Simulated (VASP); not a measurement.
# HfCo3B2 (P6/mmm) in VASP: notebook

Runs on HfCo3B2. Level: r2SCAN. Tasks: single point.

Program: VASP 6.6.1. These are calculated values, not measurements. Logs are shortened: lines on timing, memory, paths and dates and some standing lists are left out, and cuts for length are marked.

**1. The cell of the first run**

It takes space group P6/mmm (No. 191, hexagonal). The conventional cell has a = 4.840 Å, b = 4.840 Å, c = 3.036 Å, α = 90.00°, β = 90.00°, γ = 120.00°. Within 2.8 Å of B (site symmetry -6m2) lie 6 Co at 2.06 Å and 3 Hf at 2.79 Å and 3 B at 2.79 Å. Co (site symmetry mmm) has 4 B at 2.06 Å and 4 Co at 2.42 Å within 2.7 Å. Within 3.7 Å of Hf (site symmetry 6/mmm) lie 6 B at 2.79 Å and 12 Co at 2.86 Å and 2 Hf at 3.04 Å.

**2. Single point, r2SCAN**

Input file POSCAR:

```
HfCo3B2
1.0
    4.8399987200      0.0000000000      0.0000000000
   -2.4199993600      4.1915618500      0.0000000000
    0.0000000000      0.0000000000      3.0360000000
B Co Hf
2 3 1
Direct
    0.3333333300      0.6666666700      0.0000000000
    0.6666666700      0.3333333300      0.0000000000
    0.5000000000      0.0000000000      0.5000000000
    0.5000000000      0.5000000000      0.5000000000
    0.0000000000      0.5000000000      0.5000000000
    0.0000000000      0.0000000000      0.0000000000
```

Input file INCAR.step1:

```
  PREC = Accurate
  ENCUT = 660
  ISMEAR = -1
  SIGMA = 0.05
  LREAL = F
  LASPH = T
  NELM = 120
  NBANDS = 30
  GGA = PE
  ALGO = Normal
  EDIFF = 1E-5
  LWAVE = T
  LCHARG = F
  GGA_COMPAT = F
```

Input file INCAR.step2:

```
  PREC = Accurate
  ENCUT = 660
  EDIFF = 1E-6
  ISMEAR = -1
  SIGMA = 0.05
  LREAL = F
  LASPH = T
  NELM = 120
  ALGO = Normal
  ISIF = 2
  LWAVE = F
  LCHARG = T
  METAGGA = R2SCAN
  LMIXTAU = T
  LELF = T
  LVHAR = T
  NBANDS = 30
  ISTART = 1
  GGA_COMPAT = F
```

Input file KPOINTS:

```
regular mesh
0
Gamma
  5 5 6
```

Potentials or basis: VASP PAW PBE potentials, release 64 (B, Co, Hf_pv).

The run is started by

```bash
$ cat potpaw_PBE.64/B/POTCAR potpaw_PBE.64/Co/POTCAR potpaw_PBE.64/Hf_pv/POTCAR > POTCAR
$ cp INCAR.step1 INCAR
$ mpirun -np 1 vasp_std > vasp.out
$ cp INCAR.step2 INCAR
$ mpirun -np 1 vasp_std > vasp.out
```

OUTCAR:

```text
PREC = Accurate
   ENCUT = 660
   EDIFF = 1E-6
   ISMEAR = -1
   LREAL = F
   LASPH = T
   NELM = 120
   ISIF = 2
   METAGGA = R2SCAN
   ISTART = 1

 ion  position               nearest neighbor table
   1  0.333  0.667  0.000-   5 2.06   5 2.06   3 2.06   3 2.06   4 2.06   4 2.06   6 2.79   6 2.79
                             6 2.79
   2  0.667  0.333  0.000-   5 2.06   5 2.06   3 2.06   3 2.06   4 2.06   4 2.06   6 2.79   6 2.79
                             6 2.79
   3  0.500  0.000  0.500-   1 2.06   2 2.06   1 2.06   2 2.06   4 2.42   5 2.42   4 2.42   5 2.42
                             6 2.86   6 2.86   6 2.86   6 2.86
   4  0.500  0.500  0.500-   1 2.06   2 2.06   1 2.06   2 2.06   5 2.42   5 2.42   3 2.42   3 2.42
                             6 2.86   6 2.86   6 2.86   6 2.86
   5  0.000  0.500  0.500-   1 2.06   2 2.06   1 2.06   2 2.06   4 2.42   4 2.42   3 2.42   3 2.42
                             6 2.86   6 2.86   6 2.86   6 2.86
   6  0.000  0.000  0.000-   1 2.79   2 2.79   2 2.79   1 2.79   2 2.79   1 2.79   3 2.86   3 2.86
                             3 2.86   3 2.86   5 2.86   5 2.86   5 2.86   4 2.86   4 2.86   5 2.86

  LATTYP: Found a hexagonal cell.
 ALAT       =     4.8399987200
 C/A-ratio  =     0.6272728932

  Lattice vectors:

 A1 = (   4.8399987200,   0.0000000000,   0.0000000000)
 A2 = (  -2.4199993600,   4.1915618500,   0.0000000000)
 A3 = (   0.0000000000,   0.0000000000,   3.0360000000)

Analysis of symmetry for initial positions (statically):
=====================================================================
 Subroutine PRICEL returns:
 Original cell was already a primitive cell.

 Routine SETGRP: Setting up the symmetry group for a
 hexagonal supercell.

 Subroutine GETGRP returns: Found 24 space group operations
 (whereof 24 operations were pure point group operations)
 out of a pool of 24 trial point group operations.

The static configuration has the point symmetry D_6h.

Analysis of symmetry for dynamics (positions and initial velocities):
=====================================================================
 Subroutine PRICEL returns:
 Original cell was already a primitive cell.

 Routine SETGRP: Setting up the symmetry group for a
 hexagonal supercell.

 Subroutine GETGRP returns: Found 24 space group operations
 (whereof 24 operations were pure point group operations)
 out of a pool of 24 trial point group operations.

The dynamic configuration has the point symmetry D_6h.

 Subroutine INISYM returns: Found 24 space group operations
 (whereof 24 operations are pure point group operations),
 and found     1 'primitive' translations

----------------------------------------------------------------------------------------

                                     Primitive cell

  volume of cell :      61.5918

  direct lattice vectors                    reciprocal lattice vectors
     4.839998720  0.000000000  0.000000000     0.206611625  0.119287277  0.000000000
    -2.419999360  4.191561850  0.000000000     0.000000000  0.238574554  0.000000000
     0.000000000  0.000000000  3.036000000     0.000000000  0.000000000  0.329380764

  length of vectors
     4.839998720  4.839998724  3.036000000     0.238574554  0.238574554  0.329380764

  position of ions in fractional coordinates (direct lattice)
     0.333333330  0.666666670  0.000000000
     0.666666670  0.333333330  0.000000000
     0.500000000  0.000000000  0.500000000
     0.500000000  0.500000000  0.500000000
     0.000000000  0.500000000  0.500000000
     0.000000000  0.000000000  0.000000000

  ion indices of the primitive-cell ions
   primitive index   ion index
                 1           1
                 2           2
                 3           3
                 4           4
                 5           5
                 6           6

----------------------------------------------------------------------------------------

 KPOINTS: regular mesh

Automatic generation of k-mesh.
 Grid dimensions read from file:
 generate k-points for:    5    5    6

 Generating k-lattice:

  Cartesian coordinates                     Fractional coordinates (reciprocal lattice)
     0.041322325  0.023857455  0.000000000     0.200000000  0.000000000  0.000000000
     0.000000000  0.047714911  0.000000000     0.000000000  0.200000000  0.000000000
     0.000000000  0.000000000  0.054896794     0.000000000  0.000000000  0.166666667

  Length of vectors
     0.047714911  0.047714911  0.054896794

  Shift w.r.t. Gamma in fractional coordinates (k-lattice)
     0.000000000  0.000000000  0.000000000

 Subroutine IBZKPT returns following result:
 ===========================================

 Found     20 irreducible k-points:

 Following reciprocal coordinates:
            Coordinates               Weight
  0.000000  0.000000  0.000000      1.000000
  0.200000  0.000000  0.000000      6.000000
  0.400000  0.000000  0.000000      6.000000
  0.200000  0.200000  0.000000      6.000000
  0.400000  0.200000  0.000000      6.000000
  0.000000  0.000000  0.166667      2.000000
[... 12 lines left out ...]
  0.200000  0.200000  0.500000      6.000000
  0.400000  0.200000  0.500000      6.000000
   k-points           NKPTS =     20   k-points in BZ     NKDIM =     20   number of bands    NBANDS=     30
   number of dos      NEDOS =    301   number of ions     NIONS =      6
   total plane-waves  NPLWV =  49392
   dimension x,y,z NGX =    42 NGY =   42 NGZ =   28
   dimension x,y,z NGXF=    84 NGYF=   84 NGZF=   56
   ions per type =               2   3   1
   NGX,Y,Z   is equivalent  to a cutoff of  14.43, 14.43, 15.33 a.u.
   NGXF,Y,Z  is equivalent  to a cutoff of  28.85, 28.85, 30.66 a.u.
 SYSTEM =  unknown system
   PREC   = accura    normal or accurate (medium, high low for compatibility)
   ISTART =      1    job   : 0-new  1-cont  2-samecut
   ICHARG =      0    charge: 1-file 2-atom 10-const
   ISPIN  =      1    spin polarized calculation?
   LNONCOLLINEAR =      F non collinear calculations
   LSORBIT =      F    spin-orbit coupling
   LASPH  =      T    aspherical Exc in radial PAW
   ENCUT  =  660.0 eV  48.51 Ry    6.96 a.u.  10.14 10.14  6.36*2*pi/ulx,y,z
   NELM   =    120;   NELMIN=  2; NELMDL=  0     # of ELM steps
   EDIFF  = 0.1E-05   stopping-criterion for ELM
   LREAL  =      F    real-space projection
   EDIFFG = 0.1E-04   stopping-criterion for IOM
   NSW    =      0    number of steps for IOM
   IBRION =     -1    ionic relax: 0-MD 1-quasi-New 2-CG
   NFREE  =      0    steps in history (QN), initial steepest desc. (CG)
   ISIF   =      2    stress and relaxation
   ISYM   =      2    0-nonsym 1-usesym 2-fastsym
   POTIM  = 0.5000    time-step for ionic-motion
   TEBEG  =    0.0;   TEEND  =   0.0 temperature during run
   PSTRESS=    0.0 pullay stress
   NELECT =      43.0000    total number of electrons
   NUPDOWN=      -1.0000    fix difference up-down
   EMIN   =  10.00;   EMAX   =-10.00  energy-range for DOS
   EFERMI =   0.00;   METHOD = LEGACY
   ISMEAR =    -1;   SIGMA  =   0.05  broadening in eV -4-tet -1-fermi 0-gaus
   EFERMI_NEDOS =   21; number of points for ismear=-14 and -15
   IALGO  =     38    algorithm
   IMIX   =      4    mixing-type and parameters
     AMIX     =   0.40;   BMIX     =  1.00
     AMIX_MAG =   1.60;   BMIX_MAG =  1.00
  volume/ion in A,a.u.               =      10.27        69.27
  Fermi-wavevector in a.u.,A,eV,Ry     =   1.452301  2.744451 28.697118  2.109179
  Thomas-Fermi vector in A             =   2.569699
   LORBIT       =      0    0 simple, 1 ext, 2 COOP (PROOUT), +10 PAW based schemes
   METAGGA = R2SCAN    functional components
   LHFCALC =     F    Hartree Fock is set to
   AEXX    =    0.0000 exact exchange contribution
   IVDW    =     0    specifies the selected vdW correction
   LEPSILON=     F    determine dielectric tensor
   LRPA    =     F    only Hartree local field effects (RPA)
 non-spin polarized calculation
  energy-cutoff  :      660.00
  volume of cell :       61.59
 maximum number of plane-waves:      2390
 NGX is ok and might be reduce to    42
   NGX = 21   NGY = 21   NGZ = 13

 number of electron      43.0000003 magnetization

 Free energy of the ion-electron system (eV)
  ---------------------------------------------------
  ext. energy  EPLUGINS =         0.00000000
  ---------------------------------------------------
  free energy    TOTEN  =      -102.54435894 eV

  energy without entropy =     -102.52772224  energy(sigma->0) =     -102.53604059

 E-fermi :   8.9169     XC(G=0): -14.2036

 val. band max:        8.8859546599   @ k =   0.2000   0.0000   0.5000
 cond. band min:       8.9433083074   @ k =   0.2000   0.2000   0.3333
 fundamental gap:      0.0573536475
 Fermi energy:         8.9169281203

 k-point     1 :       0.0000    0.0000    0.0000
  band No.  band energies     occupation
      1     -23.1301      2.00000
      2     -23.1301      2.00000
      3     -22.8357      2.00000
      4      -3.3109      2.00000
      5       2.5127      2.00000
      6       2.5127      2.00000
[... 22 lines left out ...]
     29      15.6463      0.00000
     30      15.6463      0.00000

 k-point     2 :       0.2000    0.0000    0.0000
  band No.  band energies     occupation
      1     -23.1356      2.00000
      2     -23.1318      2.00000
      3     -22.8361      2.00000
      4      -2.9548      2.00000
      5       0.9889      2.00000
      6       2.6997      2.00000
[... 22 lines left out ...]
     29      15.2518      0.00000
     30      15.4331      0.00000

 k-point     3 :       0.4000    0.0000    0.0000
  band No.  band energies     occupation
      1     -23.1444      2.00000
      2     -23.1345      2.00000
      3     -22.8367      2.00000
      4      -2.0162      2.00000
      5      -0.4432      2.00000
      6       3.0737      2.00000
[... 550 lines left out ...]
     29      14.0476      0.00000
     30      14.8117      0.00000

 k-point    20 :       0.4000    0.2000    0.5000
  band No.  band energies     occupation
      1     -23.4600      2.00000
      2     -23.0621      2.00000
      3     -23.0608      2.00000
      4       0.7599      2.00000
      5       0.8113      2.00000
      6       2.3471      2.00000
[... 22 lines left out ...]
     29      14.6403      0.00000
     30      14.8777      0.00000

------------------------ aborting loop because EDIFF is reached ----------------------------------------

  FORCE on cell =-STRESS in cart. coord.  units (eV):
  Direction    XX          YY          ZZ          XY          YZ          ZX
  --------------------------------------------------------------------------------------
  -------------------------------------------------------------------------------------
  Total       -2.8473510     -2.8473510     -2.1668275      0.0000000      0.0000000      0.0000000
  in kB      -74.0676722    -74.0676723    -56.3653262      0.0000000      0.0000000      0.0000000
  external PRESSURE =     -68.1668902 kB  Pullay stress =       0.0000000 kB

 VOLUME and BASIS-vectors are now :
 -----------------------------------------------------------------------------
  energy-cutoff  :      660.00
  volume of cell :       61.59
      direct lattice vectors                 reciprocal lattice vectors
     4.839998720  0.000000000  0.000000000     0.206611625  0.119287277  0.000000000
    -2.419999360  4.191561850  0.000000000     0.000000000  0.238574554  0.000000000
     0.000000000  0.000000000  3.036000000     0.000000000  0.000000000  0.329380764

 POSITION                                       TOTAL-FORCE (eV/Angst)
 -----------------------------------------------------------------------------------
     -0.00000      2.79437      0.00000        -0.000000      0.000000      0.000000
      2.42000      1.39719      0.00000         0.000000     -0.000000     -0.000000
      2.42000      0.00000      1.51800         0.000000      0.000000      0.000000
      1.21000      2.09578      1.51800        -0.000000      0.000000      0.000000
     -1.21000      2.09578      1.51800         0.000000      0.000000      0.000000
      0.00000      0.00000      0.00000         0.000000      0.000000      0.000000
 -----------------------------------------------------------------------------------
    total drift:                                0.000000     -0.000000      0.000000

  FREE ENERGIE OF THE ION-ELECTRON SYSTEM (eV)
  ---------------------------------------------------
  free  energy   TOTEN  =      -102.5443589407 eV

  energy  without entropy=     -102.5277222364  energy(sigma->0) =     -102.53604059
```

Run time: 3.7 min. Hardware: 1 thread of Oxide Virtual Turin-like, shared host; peak memory 0.22 GiB.

What came out:

- Free energy: -102.5444 eV
- Pressure: -6.8 GPa
- Band gap on the k mesh: zero (an odd number of electrons rules out a gap without spin polarisation)

Caveat: the cell stands under tension; the PAW data sets were made with another functional, which shifts forces and pressure a little; spin-orbit coupling is left out, which moves the levels of the heavy elements; the run has no spin polarisation. Spin polarisation is off, so any magnetic state and its effect on volume and gap are missing.

(Part 1 of 2 ends here.)

The gap in the log of VASP goes by the Fermi energy; the results here count the filled bands.